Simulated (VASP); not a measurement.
# Ca3Pb (Pm-3m) in VASP: single point with PBEsol

Aim: the single point of Ca3Pb with PBEsol.

Everything below comes from runs of VASP 6.6.1. Logs are shortened: lines on timing, memory, paths and dates and some standing lists are left out, and cuts for length are marked.

### 1 The cell of the first run

It takes space group Pm-3m (No. 221, cubic). The conventional cell has a = 5.050 Å, b = 5.050 Å, c = 5.050 Å, α = 90.00°, β = 90.00°, γ = 90.00°. Ca (site symmetry 4/mmm) has 8 Ca at 3.57 Å and 4 Pb at 3.57 Å within 4.7 Å. Pb (site symmetry m-3m) has 12 Ca at 3.57 Å within 4.7 Å.

### 2 Single point, PBEsol

INCAR

```
ALGO = Normal
EDIFF = 1E-6
ENCUT = 520
GGA = PS
ISIF = 2
ISMEAR = 1
LASPH = True
LCHARG = False
LREAL = False
LWAVE = False
NBANDS = 30
NELM = 60
PREC = Accurate
SIGMA = 0.15
```

KPOINTS

```
k-points
0
Gamma
  5 5 5
```

POSCAR

```
Ca3Pb
1.0
    5.0498580000      0.0000000000      0.0000000000
    0.0000000000      5.0498580000      0.0000000000
    0.0000000000      0.0000000000      5.0498580000
Ca Pb
3 1
Direct
    0.0000000000      0.5000000000      0.5000000000
    0.5000000000      0.5000000000      0.0000000000
    0.5000000000      0.0000000000      0.5000000000
    0.0000000000      0.0000000000      0.0000000000
```

Potentials or basis: VASP PAW PBE potentials, release 64 (Ca_sv, Pb_d).

Command:

```
$ cat potpaw_PBE.64/Ca_sv/POTCAR potpaw_PBE.64/Pb_d/POTCAR > POTCAR
$ mpirun -np 1 vasp_std > vasp.out
```

OUTCAR:

```text
EDIFF = 1E-6
   ENCUT = 520
   GGA = PS
   ISIF = 2
   ISMEAR = 1
   LASPH = True
   LREAL = False
   NELM = 60
   PREC = Accurate

 ion  position               nearest neighbor table
   1  0.000  0.500  0.500-   4 3.57   4 3.57   4 3.57   4 3.57
   2  0.500  0.500  0.000-   4 3.57   4 3.57   4 3.57   4 3.57
   3  0.500  0.000  0.500-   4 3.57   4 3.57   4 3.57   4 3.57
   4  0.000  0.000  0.000-   1 3.57   2 3.57   3 3.57   1 3.57   3 3.57   1 3.57   2 3.57   1 3.57
                             2 3.57   3 3.57   3 3.57   2 3.57

  LATTYP: Found a simple cubic cell.
 ALAT       =     5.0498580000

  Lattice vectors:

 A1 = (   5.0498580000,   0.0000000000,   0.0000000000)
 A2 = (   0.0000000000,   5.0498580000,   0.0000000000)
 A3 = (   0.0000000000,   0.0000000000,   5.0498580000)

Analysis of symmetry for initial positions (statically):
=====================================================================
 Subroutine PRICEL returns:
 Original cell was already a primitive cell.

 Routine SETGRP: Setting up the symmetry group for a
 simple cubic supercell.

 Subroutine GETGRP returns: Found 48 space group operations
 (whereof 48 operations were pure point group operations)
 out of a pool of 48 trial point group operations.

The static configuration has the point symmetry O_h .

Analysis of symmetry for dynamics (positions and initial velocities):
=====================================================================
 Subroutine PRICEL returns:
 Original cell was already a primitive cell.

 Routine SETGRP: Setting up the symmetry group for a
 simple cubic supercell.

 Subroutine GETGRP returns: Found 48 space group operations
 (whereof 48 operations were pure point group operations)
 out of a pool of 48 trial point group operations.

The dynamic configuration has the point symmetry O_h .

 Subroutine INISYM returns: Found 48 space group operations
 (whereof 48 operations are pure point group operations),
 and found     1 'primitive' translations

----------------------------------------------------------------------------------------

                                     Primitive cell

  volume of cell :     128.7768

  direct lattice vectors                    reciprocal lattice vectors
     5.049858000  0.000000000  0.000000000     0.198025370  0.000000000  0.000000000
     0.000000000  5.049858000  0.000000000     0.000000000  0.198025370  0.000000000
     0.000000000  0.000000000  5.049858000     0.000000000  0.000000000  0.198025370

  length of vectors
     5.049858000  5.049858000  5.049858000     0.198025370  0.198025370  0.198025370

  position of ions in fractional coordinates (direct lattice)
     0.000000000  0.500000000  0.500000000
     0.500000000  0.500000000  0.000000000
     0.500000000  0.000000000  0.500000000
     0.000000000  0.000000000  0.000000000

  ion indices of the primitive-cell ions
   primitive index   ion index
                 1           1
                 2           2
                 3           3
                 4           4

----------------------------------------------------------------------------------------

 KPOINTS: k-points

Automatic generation of k-mesh.
 Grid dimensions read from file:
 generate k-points for:    5    5    5

 Generating k-lattice:

  Cartesian coordinates                     Fractional coordinates (reciprocal lattice)
     0.039605074  0.000000000  0.000000000     0.200000000  0.000000000  0.000000000
     0.000000000  0.039605074  0.000000000     0.000000000  0.200000000  0.000000000
     0.000000000  0.000000000  0.039605074     0.000000000  0.000000000  0.200000000

  Length of vectors
     0.039605074  0.039605074  0.039605074

  Shift w.r.t. Gamma in fractional coordinates (k-lattice)
     0.000000000  0.000000000  0.000000000

 Subroutine IBZKPT returns following result:
 ===========================================

 Found     10 irreducible k-points:

 Following reciprocal coordinates:
            Coordinates               Weight
  0.000000  0.000000  0.000000      1.000000
  0.200000  0.000000  0.000000      6.000000
  0.400000  0.000000  0.000000      6.000000
  0.200000  0.200000  0.000000     12.000000
  0.400000  0.200000  0.000000     24.000000
  0.400000  0.400000  0.000000     12.000000
  0.200000  0.200000  0.200000      8.000000
  0.400000  0.200000  0.200000     24.000000
  0.400000  0.400000  0.200000     24.000000
  0.400000  0.400000  0.400000      8.000000
   k-points           NKPTS =     10   k-points in BZ     NKDIM =     10   number of bands    NBANDS=     30
   number of dos      NEDOS =    301   number of ions     NIONS =      4
   total plane-waves  NPLWV =  64000
   dimension x,y,z NGX =    40 NGY =   40 NGZ =   40
   dimension x,y,z NGXF=    80 NGYF=   80 NGZF=   80
   ions per type =               3   1
   NGX,Y,Z   is equivalent  to a cutoff of  13.17, 13.17, 13.17 a.u.
   NGXF,Y,Z  is equivalent  to a cutoff of  26.34, 26.34, 26.34 a.u.
 SYSTEM =  unknown system
   PREC   = accura    normal or accurate (medium, high low for compatibility)
   ISTART =      0    job   : 0-new  1-cont  2-samecut
   ICHARG =      2    charge: 1-file 2-atom 10-const
   ISPIN  =      1    spin polarized calculation?
   LNONCOLLINEAR =      F non collinear calculations
   LSORBIT =      F    spin-orbit coupling
   LASPH  =      T    aspherical Exc in radial PAW
   ENCUT  =  520.0 eV  38.22 Ry    6.18 a.u.   9.39  9.39  9.39*2*pi/ulx,y,z
   NELM   =     60;   NELMIN=  2; NELMDL= -5     # of ELM steps
   EDIFF  = 0.1E-05   stopping-criterion for ELM
   LREAL  =      F    real-space projection
   EDIFFG = 0.1E-04   stopping-criterion for IOM
   NSW    =      0    number of steps for IOM
   IBRION =     -1    ionic relax: 0-MD 1-quasi-New 2-CG
   NFREE  =      0    steps in history (QN), initial steepest desc. (CG)
   ISIF   =      2    stress and relaxation
   ISYM   =      2    0-nonsym 1-usesym 2-fastsym
   POTIM  = 0.5000    time-step for ionic-motion
   TEBEG  =    0.0;   TEEND  =   0.0 temperature during run
   PSTRESS=    0.0 pullay stress
   NELECT =      44.0000    total number of electrons
   NUPDOWN=      -1.0000    fix difference up-down
   EMIN   =  10.00;   EMAX   =-10.00  energy-range for DOS
   EFERMI =   0.00;   METHOD = LEGACY
   ISMEAR =     1;   SIGMA  =   0.15  broadening in eV -4-tet -1-fermi 0-gaus
   EFERMI_NEDOS =   21; number of points for ismear=-14 and -15
   IALGO  =     38    algorithm
   IMIX   =      4    mixing-type and parameters
     AMIX     =   0.40;   BMIX     =  1.00
     AMIX_MAG =   1.60;   BMIX_MAG =  1.00
  volume/ion in A,a.u.               =      32.19       217.26
  Fermi-wavevector in a.u.,A,eV,Ry     =   1.144493  2.162779 17.821792  1.309865
  Thomas-Fermi vector in A             =   2.281185
   LORBIT       =      0    0 simple, 1 ext, 2 COOP (PROOUT), +10 PAW based schemes
   GGA     = PS    functional components
   LHFCALC =     F    Hartree Fock is set to
   AEXX    =    0.0000 exact exchange contribution
   IVDW    =     0    specifies the selected vdW correction
   LEPSILON=     F    determine dielectric tensor
   LRPA    =     F    only Hartree local field effects (RPA)
 non-spin polarized calculation
 Methfessel and Paxton  Order N= 1 SIGMA  =   0.15
  energy-cutoff  :      520.00
  volume of cell :      128.78
 maximum number of plane-waves:      3485
 NGX is ok and might be reduce to    40
   NGX = 19   NGY = 19   NGZ = 19

 number of electron      43.9999994 magnetization

 Free energy of the ion-electron system (eV)
  ---------------------------------------------------
  ext. energy  EPLUGINS =         0.00000000
  ---------------------------------------------------
  free energy    TOTEN  =       -12.01520168 eV

  energy without entropy =      -12.02145159  energy(sigma->0) =      -12.01728498

 E-fermi :   3.5467     XC(G=0):  -9.0141

 val. band max:        3.4935461008   @ k =   0.4000   0.4000   0.4000
 cond. band min:       3.5598837217   @ k =   0.0000   0.0000   0.0000
 fundamental gap:      0.0663376210
 Fermi energy:         3.5466782261

 k-point     1 :       0.0000    0.0000    0.0000
  band No.  band energies     occupation
      1     -37.6435      2.00000
      2     -37.5972      2.00000
      3     -37.5972      2.00000
      4     -18.8396      2.00000
      5     -18.8396      2.00000
      6     -18.8396      2.00000
[... 22 lines left out ...]
     29       7.1929      0.00000
     30       7.1929      0.00000

 k-point     2 :       0.2000    0.0000    0.0000
  band No.  band energies     occupation
      1     -37.6396      2.00000
      2     -37.6011      2.00000
      3     -37.5972      2.00000
      4     -18.8270      2.00000
      5     -18.8270      2.00000
      6     -18.8198      2.00000
[... 22 lines left out ...]
     29       6.9721      0.00000
     30       7.2650      0.00000

 k-point     3 :       0.4000    0.0000    0.0000
  band No.  band energies     occupation
      1     -37.6306      2.00000
      2     -37.6101      2.00000
      3     -37.5971      2.00000
      4     -18.8011      2.00000
      5     -18.8011      2.00000
      6     -18.7664      2.00000
[... 22 lines left out ...]
     29       6.5820      0.00000
     30       7.0081      0.00000

 k-point     4 :       0.2000    0.2000    0.0000
  band No.  band energies     occupation
      1     -37.6360      2.00000
      2     -37.6025      2.00000
      3     -37.5993      2.00000
      4     -18.8353      2.00000
      5     -18.8139      2.00000
      6     -18.7866      2.00000
[... 22 lines left out ...]
     29       6.7650      0.00000
     30       7.2526      0.00000

 k-point     5 :       0.4000    0.2000    0.0000
  band No.  band energies     occupation
      1     -37.6275      2.00000
      2     -37.6101      2.00000
      3     -37.6000      2.00000
      4     -18.8163      2.00000
      5     -18.7861      2.00000
      6     -18.7674      2.00000
[... 22 lines left out ...]
     29       6.2361     -0.00000
     30       6.6538      0.00000

 k-point     6 :       0.4000    0.4000    0.0000
  band No.  band energies     occupation
      1     -37.6200      2.00000
      2     -37.6110      2.00000
      3     -37.6065      2.00000
      4     -18.8238      2.00000
      5     -18.8045      2.00000
      6     -18.7499      2.00000
[... 22 lines left out ...]
     29       6.6085      0.00000
     30       6.8401      0.00000

 k-point     7 :       0.2000    0.2000    0.2000
  band No.  band energies     occupation
      1     -37.6328      2.00000
      2     -37.6025      2.00000
      3     -37.6025      2.00000
      4     -18.8517      2.00000
      5     -18.7815      2.00000
      6     -18.7815      2.00000
[... 22 lines left out ...]
     29       6.9790      0.00000
     30       7.1776      0.00000

 k-point     8 :       0.4000    0.2000    0.2000
  band No.  band energies     occupation
      1     -37.6250      2.00000
      2     -37.6101      2.00000
      3     -37.6024      2.00000
      4     -18.8458      2.00000
      5     -18.7772      2.00000
      6     -18.7714      2.00000
[... 22 lines left out ...]
     29       6.6705      0.00000
     30       7.0276      0.00000

 k-point     9 :       0.4000    0.4000    0.2000
  band No.  band energies     occupation
      1     -37.6187      2.00000
      2     -37.6110      2.00000
      3     -37.6077      2.00000
      4     -18.8633      2.00000
      5     -18.8097      2.00000
      6     -18.7733      2.00000
[... 22 lines left out ...]
     29       6.7713      0.00000
     30       6.7743      0.00000

 k-point    10 :       0.4000    0.4000    0.4000
  band No.  band energies     occupation
      1     -37.6153      2.00000
      2     -37.6109      2.00000
      3     -37.6109      2.00000
      4     -18.9032      2.00000
      5     -18.8103      2.00000
      6     -18.8081      2.00000
[... 22 lines left out ...]
     29       6.6329      0.00000
     30       6.9292      0.00000

------------------------ aborting loop because EDIFF is reached ----------------------------------------

  FORCE on cell =-STRESS in cart. coord.  units (eV):
  Direction    XX          YY          ZZ          XY          YZ          ZX
  --------------------------------------------------------------------------------------
  -------------------------------------------------------------------------------------
  Total       -0.7648289     -0.7648289     -0.7648289     -0.0000000      0.0000000      0.0000000
  in kB       -9.5156266     -9.5156266     -9.5156266     -0.0000000      0.0000000      0.0000000
  external PRESSURE =      -9.5156266 kB  Pullay stress =       0.0000000 kB

 VOLUME and BASIS-vectors are now :
 -----------------------------------------------------------------------------
  energy-cutoff  :      520.00
  volume of cell :      128.78
      direct lattice vectors                 reciprocal lattice vectors
     5.049858000  0.000000000  0.000000000     0.198025370  0.000000000  0.000000000
     0.000000000  5.049858000  0.000000000     0.000000000  0.198025370  0.000000000
     0.000000000  0.000000000  5.049858000     0.000000000  0.000000000  0.198025370

 POSITION                                       TOTAL-FORCE (eV/Angst)
 -----------------------------------------------------------------------------------
      0.00000      2.52493      2.52493         0.000000      0.000000      0.000000
      2.52493      2.52493      0.00000         0.000000      0.000000      0.000000
      2.52493      0.00000      2.52493         0.000000      0.000000      0.000000
      0.00000      0.00000      0.00000         0.000000      0.000000      0.000000
 -----------------------------------------------------------------------------------
    total drift:                               -0.000000     -0.000000     -0.000000

  FREE ENERGIE OF THE ION-ELECTRON SYSTEM (eV)
  ---------------------------------------------------
  free  energy   TOTEN  =       -12.0152016813 eV

  energy  without entropy=      -12.0214515879  energy(sigma->0) =      -12.01728498
```

Wall time 18 s (1 thread of Intel Xeon 6975P-C (Granite Rapids), shared host); peak memory 0.25 GiB.

What came out:

| Item | Value |
| --- | --- |
| Free energy | -12.0152 eV |
| Pressure | -1.0 GPa |

Levels at points of the mesh, in eV from the Fermi level:
```csv
k point,band 18,band 19,band 20,band 21,band 22,band 23,band 24,band 25,band 26,band 27
"(0.00, 0.00, 0.00)",-8.20,-1.93,0.01,0.01,0.01,0.41,0.41,1.19,1.19,1.19
```

Caveat: the PAW data sets were made with another functional, which shifts forces and pressure a little; spin-orbit coupling is left out, which moves the levels of the heavy elements.
